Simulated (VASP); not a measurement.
## Ge (diamond): computed properties

Computed with LDA (Ceperley-Alder, Perdew-Zunger), VASP's LDA PAW potentials (set 64) (plane waves; VASP).

```
Item                                                                               Result
-----------------------------------------------  ----------------------------------------
space group                                                                   Fd-3m (227)
cell                                             a = b = c = 5.6145 Å, α = β = γ = 90.00°
volume per atom                                                            22.12 Å^3/atom
band gap (over mesh and band path)                                                0.07 eV
smallest direct gap (over mesh and band path)                                     0.07 eV
band-edge character without spin-orbit coupling                            direct, Γ to Γ
band gap with spin-orbit coupling                                         none (metallic)
density                                                                        5.45 g/cm³
optical Γ-point spectrum                                                    297 (×3) cm⁻¹
```

```cif
data_Ge8
_chemical_formula_sum 'Ge8'
_space_group_name_H-M_alt 'Fd-3m :1'
_space_group_IT_number 227
_space_group_name_Hall 'F 4d 2 3 -1d'
_cell_length_a 5.61448
_cell_length_b 5.61448
_cell_length_c 5.61448
_cell_angle_alpha 90.000
_cell_angle_beta 90.000
_cell_angle_gamma 90.000
loop_
_atom_site_label
_atom_site_type_symbol
_atom_site_symmetry_multiplicity
_atom_site_Wyckoff_symbol
_atom_site_fract_x
_atom_site_fract_y
_atom_site_fract_z
_atom_site_occupancy
Ge1 Ge 8 b 0.50000 0.50000 0.50000 1
```
(The calculation used a cell of 2 atoms; values per cell refer to that cell.)

Measured: gap 0.79 eV, indirect from Γ to L (computed value without spin-orbit coupling, direct at Γ, off by -0.72 eV; with the coupling the computed gap closes), as given by Anna Miglio et al., npj Computational Materials (2020), arXiv:2011.12765 [measured zero-point renormalisation of 52 meV added back]; a 5.644 Å at 0 K (computed value off by -0.5 %), as given by Daniel Mejia-Rodriguez et al., Physical Review B (2018), arXiv:1807.09216 [static lattice: zero-point anharmonic expansion removed].

The compound is Ge in the diamond structure. It was relaxed first. Symmetry was kept, so distortions that lower it aren't found.
